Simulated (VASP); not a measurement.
**Mg2BrCl3: accuracy against cost in the precision settings and speed settings**

Aim: find what the precision settings and speed settings change for Mg2BrCl3, and what they cost. The atoms are off their equilibrium sites, so that forces can be compared too. The series runs use PBE, on a cell relaxed with PBE. The precision settings tried: PREC = Low; PREC = Medium; PREC = Normal; PREC = Single; PREC = Accurate; LREAL = Auto; ADDGRID = .TRUE.; LASPH = .TRUE.. The speed settings tried: KPAR = 1, NCORE = 1; KPAR = 1, NCORE = 2; KPAR = 1, NCORE = 8; KPAR = 2, NCORE = 1; KPAR = 2, NCORE = 4; KPAR = 8, NCORE = 1; LREAL = Auto; NSIM = 1; NSIM = 8; ALGO = Fast; ISYM = 0; PREC = Normal; LPLANE = .FALSE.. The cell is invented: it takes the structure of a Materials Project entry for MgCl2 (space group 2 there), with some of its atoms replaced by other elements, volume scaled by an estimate. It may not be a known or stable phase.

Program: VASP 6.6.1. Level of theory: PBE; plane waves and PAW (Br, Cl, Mg); invented cell. Results are calculated unless marked as measured.

Most raw output is cut from this account.

## (1) Starting point

Before any relaxation, the start is as follows. Symmetry: P-1, No. 2, triclinic system. Conventional cell: a = 6.880 Å, b = 7.176 Å, c = 7.219 Å, α = 64.87°, β = 65.97°, γ = 77.37°. Nearest to Br lie 2 Mg at 2.38 Å. Cl has 2 Mg at 2.41 Å nearest. Nearest to Cl lie 2 Mg at 2.38 Å. Nearest to Mg lie 3 Cl at 2.38 to 2.41 Å and 1 Br at 2.38 Å. It derives from MgCl2. it takes the structure of a Materials Project entry for MgCl2 (space group 2 there), with some of its atoms replaced by other elements, volume scaled by an estimate. Farther neighbours and most contacts between anions are not listed.

Coordinates:

```xyz
6
Lattice="6.8801 0.0000 0.0000 1.5693 7.0022 0.0000 2.9396 2.4833 6.1073" Properties=species:S:1:pos:R:3 pbc="T T T"
Br    4.2247    3.5011    0.0000
Cl    9.5497    9.1197    5.4841
Cl    1.8394    0.3659    0.6233
Cl    4.9099    1.2417    3.0537
Mg    7.3320    8.2088    5.2746
Mg    4.0570    1.2768    0.8328
```

## (2) Rough relaxation of the start cell

The start is only an estimate, so a cheap relaxation brings it near a minimum before any careful run. PBE, the usual starting point, adds the gradient of the density.

File INCAR:

```
SYSTEM = Mg2BrCl3
PREC = Normal
ENCUT = 400
EDIFF = 1E-05
NELM = 60
ISMEAR = -1
SIGMA = 0.05
LREAL = .FALSE.
ALGO = Fast
GGA = PE
NBANDS = 22
LORBIT = 11
LWAVE = .FALSE.
LCHARG = .FALSE.
KPAR = 2
NCORE = 4
IBRION = 2
NSW = 40
ISIF = 3
EDIFFG = -0.04
```

File POSCAR:

```
Mg2BrCl3
1.0
    6.8800610000      0.0000000000      0.0000000000
    1.5693470000      7.0022400000      0.0000000000
    2.9396430000      2.4833380000      6.1073430000
Br Cl Mg
1 3 2
Direct
    0.5000000000      0.5000000000      0.0000000000
    0.7799170000      0.9839450000      0.8979440000
    0.2200830000      0.0160550000      0.1020560000
    0.5000000000      0.0000000000      0.5000000000
    0.4991440000      0.8660200000      0.8636450000
    0.5008560000      0.1339800000      0.1363550000
```

File KPOINTS:

```
Automatic mesh
0
Gamma
3 3 3
0 0 0
```

The projector-augmented-wave data sets are Br, Cl and Mg (PBE family, release 64).

Launch:

```
> mpirun -np 8 vasp_std
```

Run time: 14 s. Hardware: 8 MPI ranks of AMD EPYC 7R43, shared host; peak memory 1.1 GiB.

The gap is read on the k-mesh alone, so it is an upper bound where the band edges lie off the mesh. The bonds form layers, held to each other by dispersion, which PBE lacks, so the spacing between them is unreliable. This relaxation is a rough one on cheap settings, only to bring the start near its minimum. The run keeps the 2 symmetry operations of its start, so it cannot find a distortion of lower symmetry.

The steps of the relaxation:

```tsv
step	energy less that of the first step (eV)	largest force (eV/Å)	pressure (GPa)	volume (Å³)
1	0.0000	0.9916	0.15	294.23
2	-0.1130	0.0746	0.06	296.02
3	-0.1131	0.0945	0.06	296.08
4	-0.1140	0.0233	-0.02	296.87
```

```tsv
cell as run	before	after	change
a (Å)	6.880	6.825	-0.8 %
b (Å)	7.176	7.347	+2.4 %
c (Å)	7.219	7.121	-1.4 %
α (°)	64.87	65.67	+1.2 %
β (°)	65.97	66.06	+0.1 %
γ (°)	77.37	77.56	+0.2 %
volume (Å³/atom)	49.04	49.48	+0.9 %
```

The atoms that moved most (Å, as changes of fractional coordinates times the final cell):

```tsv
atom	dx	dy	dz	length
Mg5	0.003	0.048	-0.018	0.051
Mg6	-0.003	-0.048	0.018	0.051
Cl3	0.010	-0.001	-0.002	0.010
Cl2	-0.010	0.001	0.002	0.010
```

The relaxed structure:

```xyz
6
Lattice="6.8251 0.0123 -0.0203 1.5695 7.1769 -0.1079 2.9026 2.4593 6.0192" Properties=species:S:1:pos:R:3 pbc="T T T"
Br    4.1973    3.5946   -0.0641
Cl    9.4638    9.2806    5.2847
Cl    1.8333    0.3679    0.6062
Cl    4.8638    1.2358    2.9995
Mg    7.2758    8.3932    5.0771
Mg    4.0212    1.2554    0.8139
```

A gap read on the k-mesh alone can miss the band edges.

Numbers from this step:

```yaml
electrons: 32
bands: 22
irreducible_k_points: 14
symmetry_operations: 2
free_energy_toten: -20.04 eV
fermi_energy: -2.707 eV
pressure: -0.02269 GPa
metallic: no
valence_top_at_k: 0.3333, 0, 0
conduction_bottom_at_k: 0, 0, 0
least_direct_gap_at_k: 0, 0, 0
scf_cycles_over_all_ionic_steps: 32
gap_on_the_k_mesh: 4.590 eV
least_direct_gap_on_the_k_mesh: 4.594 eV
```

It ends with a largest force of 0.023 eV/Å and a pressure of -0.02 GPa.

## (3) Precision settings: PREC = Low

PREC sets the FFT grids, and LREAL, ADDGRID and LASPH trade speed for accuracy.

File INCAR:

```
SYSTEM = Mg2BrCl3
PREC = Low
ENCUT = 400
EDIFF = 1E-06
NELM = 100
ISMEAR = -1
SIGMA = 0.05
LREAL = .FALSE.
ALGO = Normal
GGA = PE
NBANDS = 22
LORBIT = 11
LWAVE = .FALSE.
LCHARG = .FALSE.
KPAR = 8
ISIF = 2
```

File POSCAR:

```
Mg2BrCl3
1.0
    6.8250522344      0.0123374072     -0.0203061969
    1.5694631944      7.1769037554     -0.1079299663
    2.9025531970      2.4592977586      6.0192145089
Br Cl Mg
1 3 2
Direct
    0.5020500000      0.5068460000      0.0013990000
    0.7821230000      0.9843190000      0.9002250000
    0.2155710000      0.0160030000      0.1001490000
    0.4998520000     -0.0011410000      0.4955620000
    0.4904050000      0.8724270000      0.8597500000
    0.4928770000      0.1302090000      0.1452690000
```

File KPOINTS:

```
Automatic mesh
0
Gamma
5 4 5
0 0 0
```

The structure was displaced a little from the last result, to break its symmetry.

Launch:

```
> mpirun -np 8 vasp_std
```

Elapsed: 23 s, on 8 MPI ranks; peak memory 2.2 GiB; 2.9 min of CPU time.

Spin-orbit coupling is off here; it would split degenerate levels, and it lifts a valence top of Br p states by about 0.1 eV.

This step gave:

```yaml
scf_cycles: 14
irreducible_k_points: 51
symmetry_operations: 1
free_energy_toten: -19.98 eV
fermi_energy: -2.712 eV
pressure: -0.2518 GPa
valence_top_at_k: 0.4, 0, 0
gap_on_the_k_mesh: 4.610 eV
least_direct_gap_on_the_k_mesh: 4.619 eV
```

The series starts at -3.3305 eV an atom and -0.25 GPa, after 14 cycles in 23 s.

## (4) Precision settings: PREC = Medium

Changes to INCAR since step 3:

```diff
@@ -1,3 +1,3 @@
 SYSTEM = Mg2BrCl3
-PREC = Low
+PREC = Medium
 ENCUT = 400
```

POSCAR is that of step 3.

KPOINTS is that of step 3.

Launch:

```
> mpirun -np 8 vasp_std
```

Wall time 23 s (8 MPI ranks); peak memory 2.4 GiB.

Against the first of the series the energy moves by -0.35 meV an atom while the pressure stays within 0.01 GPa, after 14 cycles in 23 s.

## (5) Precision settings: PREC = Normal

Changes to INCAR since step 4:

```diff
@@ -1,3 +1,3 @@
 SYSTEM = Mg2BrCl3
-PREC = Medium
+PREC = Normal
 ENCUT = 400
```

POSCAR is that of step 4.

KPOINTS is that of step 4.

Launch:

```
> mpirun -np 8 vasp_std
```

Wall time 25 s (8 MPI ranks); peak memory 2.8 GiB.

Against the first of the series the energy moves by -0.35 meV an atom while the pressure stays within 0.01 GPa, after 14 cycles in 25 s.

## (6) Precision settings: PREC = Single

Changes to INCAR since step 5:

```diff
@@ -1,3 +1,3 @@
 SYSTEM = Mg2BrCl3
-PREC = Normal
+PREC = Single
 ENCUT = 400
```

POSCAR is that of step 5.

KPOINTS is that of step 5.

Launch:

```
> mpirun -np 8 vasp_std
```

It took 39 s on 8 MPI ranks; peak memory 2.5 GiB; 5 min of CPU time.

Against the first of the series the energy moves by -0.31 meV an atom while the pressure stays within 0.01 GPa, after 14 cycles in 39 s.

## (7) Precision settings: PREC = Accurate

Changes to INCAR since step 6:

```diff
@@ -1,3 +1,3 @@
 SYSTEM = Mg2BrCl3
-PREC = Single
+PREC = Accurate
 ENCUT = 400
```

POSCAR is that of step 6.

KPOINTS is that of step 6.

Launch:

```
> mpirun -np 8 vasp_std
```

Wall time 46 s (8 MPI ranks); peak memory 3.6 GiB.

Against the first of the series the energy moves by -0.36 meV an atom while the pressure stays within 0.01 GPa, after 14 cycles in 46 s.

## (8) Precision settings: LREAL = Auto

Changes to INCAR since step 7:

```diff
@@ -7,3 +7,3 @@
 SIGMA = 0.05
-LREAL = .FALSE.
+LREAL = Auto
 ALGO = Normal
```

POSCAR is that of step 7.

KPOINTS is that of step 7.

Launch:

```
> mpirun -np 8 vasp_std
```

Elapsed: 56 s, on 8 MPI ranks; peak memory 3 GiB.

Against PREC = Accurate, on which this run builds, the energy moves by -0.26 meV an atom while the pressure stays within 0.01 GPa, after 14 cycles in 56 s.

## (9) Precision settings: ADDGRID on

Changes to INCAR since step 8:

```diff
@@ -7,3 +7,3 @@
 SIGMA = 0.05
-LREAL = Auto
+LREAL = .FALSE.
 ALGO = Normal
@@ -16 +16,2 @@
 ISIF = 2
+ADDGRID = .TRUE.
```

POSCAR is that of step 8.

KPOINTS is that of step 8.

Launch:

```
> mpirun -np 8 vasp_std
```

Elapsed: 56 s, on 8 MPI ranks; peak memory 4.8 GiB.

Against PREC = Accurate, on which this run builds, the energy stays within 0.01 meV an atom and the pressure within 0.01 GPa, after 14 cycles in 56 s.

## (10) Precision settings: LASPH on

Changes to INCAR since step 9:

```diff
@@ -16,2 +16,2 @@
 ISIF = 2
-ADDGRID = .TRUE.
+LASPH = .TRUE.
```

POSCAR is that of step 9.

KPOINTS is that of step 9.

Launch:

```
> mpirun -np 8 vasp_std
```

Wall time 40 s (8 MPI ranks); peak memory 3.7 GiB; 5.2 min of CPU time.

Against PREC = Accurate, on which this run builds, the energy moves by -0.37 meV an atom while the pressure stays within 0.01 GPa, after 14 cycles in 40 s.

## (11) The precision settings series as a table

This step: convergence of PBE results with the precision; plane waves and PAW; invented cell (VASP 6.6.1).

This step runs nothing: it gathers the runs above.

Differences are taken from the run with PREC = Normal. Results of the series, by row:

```tsv
setting	status	energy less the reference (meV/atom)	pressure (GPa)	largest force difference (meV/Å)	gap (eV)	SCF cycles	wall time (s)
PREC = Low	converged	0.3531	-0.2518	9.824	4.61	14	23
PREC = Medium	converged	0.003582	-0.2503	2.181	4.611	14	23
PREC = Normal	converged	0	-0.249	0	4.611	14	25
PREC = Single	converged	0.04531	-0.2507	5.26	4.61	14	39
PREC = Accurate	converged	-0.01124	-0.2485	0.497	4.611	14	46
LREAL = Auto	converged	-0.2677	-0.2474	3.767	4.611	14	56
ADDGRID = .TRUE.	converged	-0.01179	-0.2485	0.471	4.611	14	56
LASPH = .TRUE.	converged	-0.3765	-0.2458	2.066	4.613	14	40
```

## (12) Speed settings: KPAR = 1, NCORE = 1

This step: PBE; plane waves and PAW (Br, Cl, Mg); invented cell (VASP 6.6.1).

KPAR splits the ranks over k-points and NCORE shares a band among ranks; these and NSIM or LPLANE change the time, not the physics, while LREAL, PREC, ALGO and ISYM can move both.

Changes to INCAR since step 10:

```diff
@@ -14,4 +14,4 @@
 LCHARG = .FALSE.
-KPAR = 8
+KPAR = 1
+NCORE = 1
 ISIF = 2
-LASPH = .TRUE.
```

POSCAR is that of step 10.

KPOINTS is that of step 10.

Launch:

```
> mpirun -np 8 vasp_std
```

Elapsed: 38 s, on 8 MPI ranks; peak memory 1.6 GiB.

Numbers from this step:

- bands: 24
- free energy (TOTEN): -19.98 eV
- Fermi energy: -2.766 eV
- pressure: -0.2487 GPa
- gap on the k-mesh: 4.611 eV
- least direct gap on the k-mesh: 4.620 eV

The series starts at -3.3308 eV an atom and -0.25 GPa, after 14 cycles in 38 s.

## (13) Speed settings: KPAR = 1, NCORE = 2

Changes to INCAR since step 12:

```diff
@@ -15,3 +15,3 @@
 KPAR = 1
-NCORE = 1
+NCORE = 2
 ISIF = 2
```

POSCAR is that of step 12.

KPOINTS is that of step 12.

Launch:

```
> mpirun -np 8 vasp_std
```

Run time: 33 s. Hardware: 8 MPI ranks; peak memory 1.2 GiB; 4.3 min of CPU time.

Against the first of the series the energy stays within 0.01 meV an atom and the pressure within 0.01 GPa, after 14 cycles in 33 s.

## (14) Speed settings: KPAR = 1, NCORE = 8

Changes to INCAR since step 13:

```diff
@@ -15,3 +15,3 @@
 KPAR = 1
-NCORE = 2
+NCORE = 8
 ISIF = 2
```

POSCAR is that of step 13.

KPOINTS is that of step 13.

Launch:

```
> mpirun -np 8 vasp_std
```

Run time: 26 s. Hardware: 8 MPI ranks; peak memory 1.1 GiB; 3.4 min of CPU time.

Against the first of the series the energy stays within 0.01 meV an atom and the pressure within 0.01 GPa, after 14 cycles in 26 s.

## (15) Speed settings: KPAR = 2, NCORE = 1

Changes to INCAR since step 14:

```diff
@@ -14,4 +14,4 @@
 LCHARG = .FALSE.
-KPAR = 1
-NCORE = 8
+KPAR = 2
+NCORE = 1
 ISIF = 2
```

POSCAR is that of step 14.

KPOINTS is that of step 14.

Launch:

```
> mpirun -np 8 vasp_std
```

Elapsed: 40 s, on 8 MPI ranks; peak memory 2 GiB.

Against the first of the series the energy stays within 0.01 meV an atom and the pressure within 0.01 GPa, after 14 cycles in 40 s.

## (16) Speed settings: KPAR = 2, NCORE = 4

Changes to INCAR since step 15:

```diff
@@ -15,3 +15,3 @@
 KPAR = 2
-NCORE = 1
+NCORE = 4
 ISIF = 2
```

POSCAR is that of step 15.

KPOINTS is that of step 15.

Launch:

```
> mpirun -np 8 vasp_std
```

Elapsed: 27 s, on 8 MPI ranks; peak memory 1.5 GiB; 3.5 min of CPU time.

Against the first of the series the energy stays within 0.01 meV an atom and the pressure within 0.01 GPa, after 14 cycles in 27 s.

## (17) Speed settings: KPAR = 8, NCORE = 1

Changes to INCAR since step 16:

```diff
@@ -14,4 +14,4 @@
 LCHARG = .FALSE.
-KPAR = 2
-NCORE = 4
+KPAR = 8
+NCORE = 1
 ISIF = 2
```

POSCAR is that of step 16.

KPOINTS is that of step 16.

Launch:

```
> mpirun -np 8 vasp_std
```

Run time: 39 s. Hardware: 8 MPI ranks; peak memory 3.6 GiB; 5.1 min of CPU time.

Against the first of the series the energy stays within 0.01 meV an atom and the pressure within 0.01 GPa, after 14 cycles in 39 s.

## (18) Speed settings: LREAL = Auto

Changes to INCAR since step 17:

```diff
@@ -7,3 +7,3 @@
 SIGMA = 0.05
-LREAL = .FALSE.
+LREAL = Auto
 ALGO = Normal
@@ -15,3 +15,2 @@
 KPAR = 8
-NCORE = 1
 ISIF = 2
```

POSCAR is that of step 17.

KPOINTS is that of step 17.

Launch:

```
> mpirun -np 8 vasp_std
```

Elapsed: 46 s, on 8 MPI ranks; peak memory 3.1 GiB.

Against the first of the series the energy moves by -0.26 meV an atom while the pressure stays within 0.01 GPa, after 14 cycles in 46 s.

## (19) Speed settings: NSIM = 1

Changes to INCAR since step 18:

```diff
@@ -7,3 +7,3 @@
 SIGMA = 0.05
-LREAL = Auto
+LREAL = .FALSE.
 ALGO = Normal
@@ -16 +16,2 @@
 ISIF = 2
+NSIM = 1
```

POSCAR is that of step 18.

KPOINTS is that of step 18.

Launch:

```
> mpirun -np 8 vasp_std
```

The job ended after 35 s (8 MPI ranks; peak memory 3.5 GiB).

Against the first of the series the energy stays within 0.01 meV an atom and the pressure within 0.01 GPa, after 14 cycles in 35 s.

## (20) Speed settings: NSIM = 8

Changes to INCAR since step 19:

```diff
@@ -16,2 +16,2 @@
 ISIF = 2
-NSIM = 1
+NSIM = 8
```

POSCAR is that of step 19.

KPOINTS is that of step 19.

Launch:

```
> mpirun -np 8 vasp_std
```

The job ended after 37 s (8 MPI ranks; peak memory 3.7 GiB).

Against the first of the series the energy stays within 0.01 meV an atom and the pressure within 0.01 GPa, after 14 cycles in 37 s.

## (21) Speed settings: ALGO = Fast

Changes to INCAR since step 20:

```diff
@@ -8,3 +8,3 @@
 LREAL = .FALSE.
-ALGO = Normal
+ALGO = Fast
 GGA = PE
@@ -16,2 +16 @@
 ISIF = 2
-NSIM = 8
```

POSCAR is that of step 20.

KPOINTS is that of step 20.

Launch:

```
> mpirun -np 8 vasp_std
```

Elapsed: 42 s, on 8 MPI ranks; peak memory 3.5 GiB; 5.5 min of CPU time.

Against the first of the series the energy stays within 0.01 meV an atom and the pressure within 0.01 GPa, after 15 cycles in 42 s.

## (22) Speed settings: ISYM = 0

Changes to INCAR since step 21:

```diff
@@ -8,3 +8,3 @@
 LREAL = .FALSE.
-ALGO = Fast
+ALGO = Normal
 GGA = PE
@@ -16 +16,2 @@
 ISIF = 2
+ISYM = 0
```

POSCAR is that of step 21.

KPOINTS is that of step 21.

Launch:

```
> mpirun -np 8 vasp_std
```

Run time: 36 s. Hardware: 8 MPI ranks; peak memory 3.6 GiB; 4.7 min of CPU time.

Against the first of the series the energy stays within 0.01 meV an atom and the pressure within 0.01 GPa, after 14 cycles in 36 s.

## (23) Speed settings: PREC = Normal

Changes to INCAR since step 22:

```diff
@@ -1,3 +1,3 @@
 SYSTEM = Mg2BrCl3
-PREC = Accurate
+PREC = Normal
 ENCUT = 400
@@ -16,2 +16 @@
 ISIF = 2
-ISYM = 0
```

POSCAR is that of step 22.

KPOINTS is that of step 22.

Launch:

```
> mpirun -np 8 vasp_std
```

Run time: 20 s. Hardware: 8 MPI ranks; peak memory 2.8 GiB; 2.5 min of CPU time.

Against the first of the series the energy moves by +0.01 meV an atom while the pressure stays within 0.01 GPa, after 14 cycles in 20 s.

## (24) Speed settings: LPLANE off

Changes to INCAR since step 23:

```diff
@@ -1,3 +1,3 @@
 SYSTEM = Mg2BrCl3
-PREC = Normal
+PREC = Accurate
 ENCUT = 400
@@ -16 +16,2 @@
 ISIF = 2
+LPLANE = .FALSE.
```

POSCAR is that of step 23.

KPOINTS is that of step 23.

Launch:

```
> mpirun -np 8 vasp_std
```

Wall time 37 s (8 MPI ranks); peak memory 3.6 GiB.

Against the first of the series the energy stays within 0.01 meV an atom and the pressure within 0.01 GPa, after 14 cycles in 37 s.

## (25) The speed settings series as a table

This step: convergence of PBE results with the speed; plane waves and PAW; invented cell (VASP 6.6.1).

No new run; the numbers come from the runs before.

Differences are taken from the run with PREC = Normal. Results of the series, by row:

```tsv
setting	status	energy less the reference (meV/atom)	pressure (GPa)	largest force difference (meV/Å)	gap (eV)	SCF cycles	wall time (s)
KPAR = 1, NCORE = 1	converged	-0.01125	-0.2487	0.573	4.611	14	38
KPAR = 1, NCORE = 2	converged	-0.01125	-0.2487	0.573	4.611	14	33
KPAR = 1, NCORE = 8	converged	-0.01124	-0.2485	0.497	4.611	14	26
KPAR = 2, NCORE = 1	converged	-0.01125	-0.2487	0.573	4.611	14	40
KPAR = 2, NCORE = 4	converged	-0.01124	-0.2485	0.497	4.611	14	27
KPAR = 8, NCORE = 1	converged	-0.01124	-0.2485	0.497	4.611	14	39
LREAL = Auto	converged	-0.2677	-0.2474	3.767	4.611	14	46
NSIM = 1	converged	-0.01126	-0.2487	1.222	4.611	14	35
NSIM = 8	converged	-0.01125	-0.2487	0.685	4.611	14	37
ALGO = Fast	converged	-0.01127	-0.2468	1.072	4.611	15	42
ISYM = 0	converged	-0.01124	-0.2485	0.497	4.611	14	36
PREC = Normal	converged	0	-0.249	0	4.611	14	19.8
LPLANE = .FALSE.	converged	-0.01124	-0.2485	0.497	4.611	14	37
```

## (26) Outcome

| Item | Value |
| --- | --- |
| spread of the pressure over the precision settings | 0.00595 GPa |
| spread of the energy over the precision settings | 0.730 meV/atom |
| fastest of the speed settings | PREC = Normal (20 s) |
| slowest of the speed settings | LREAL = Auto (46 s) |
| spread of the pressure over the speed settings | 0.00218 GPa |
| spread of the energy over the speed settings | 0.268 meV/atom |

Among the precision settings, LASPH = .TRUE. moves the energy most against PREC = Accurate (-0.4 meV an atom). The fastest converged run is PREC = Low, at 23 s against 46 s; on a shared host such times are rough. LREAL = Auto is slower here: projection in real space pays only in large cells. Among the speed settings, LREAL = Auto moves the energy most against PREC = Normal (-0.3 meV an atom, 3.8 meV/Å in forces). No setting beats the 20 s of PREC = Normal by a fifth or more; the slowest converged run is LREAL = Auto, at 46 s. On a shared host such times are rough.

[Lines on the potential files, build, host, timing and source positions are cut from VASP's logs without a mark.]

[Logs are printed without paths, hosts, clocks, repeated set-up lines and the standing remarks that a program may print on its own settings, such as how far it seeks lower states.]

[Hosts, paths, dates, database ids (printed as entryN), source tags and the programs' standing remarks are cut or masked in the printed files.]

[A measured line is paired with the nearest computed mode of its activity, which favours agreement.]

[In band tables of VASP the shares of atoms and orbitals are scaled to a sum of 1 inside the atoms' spheres.]
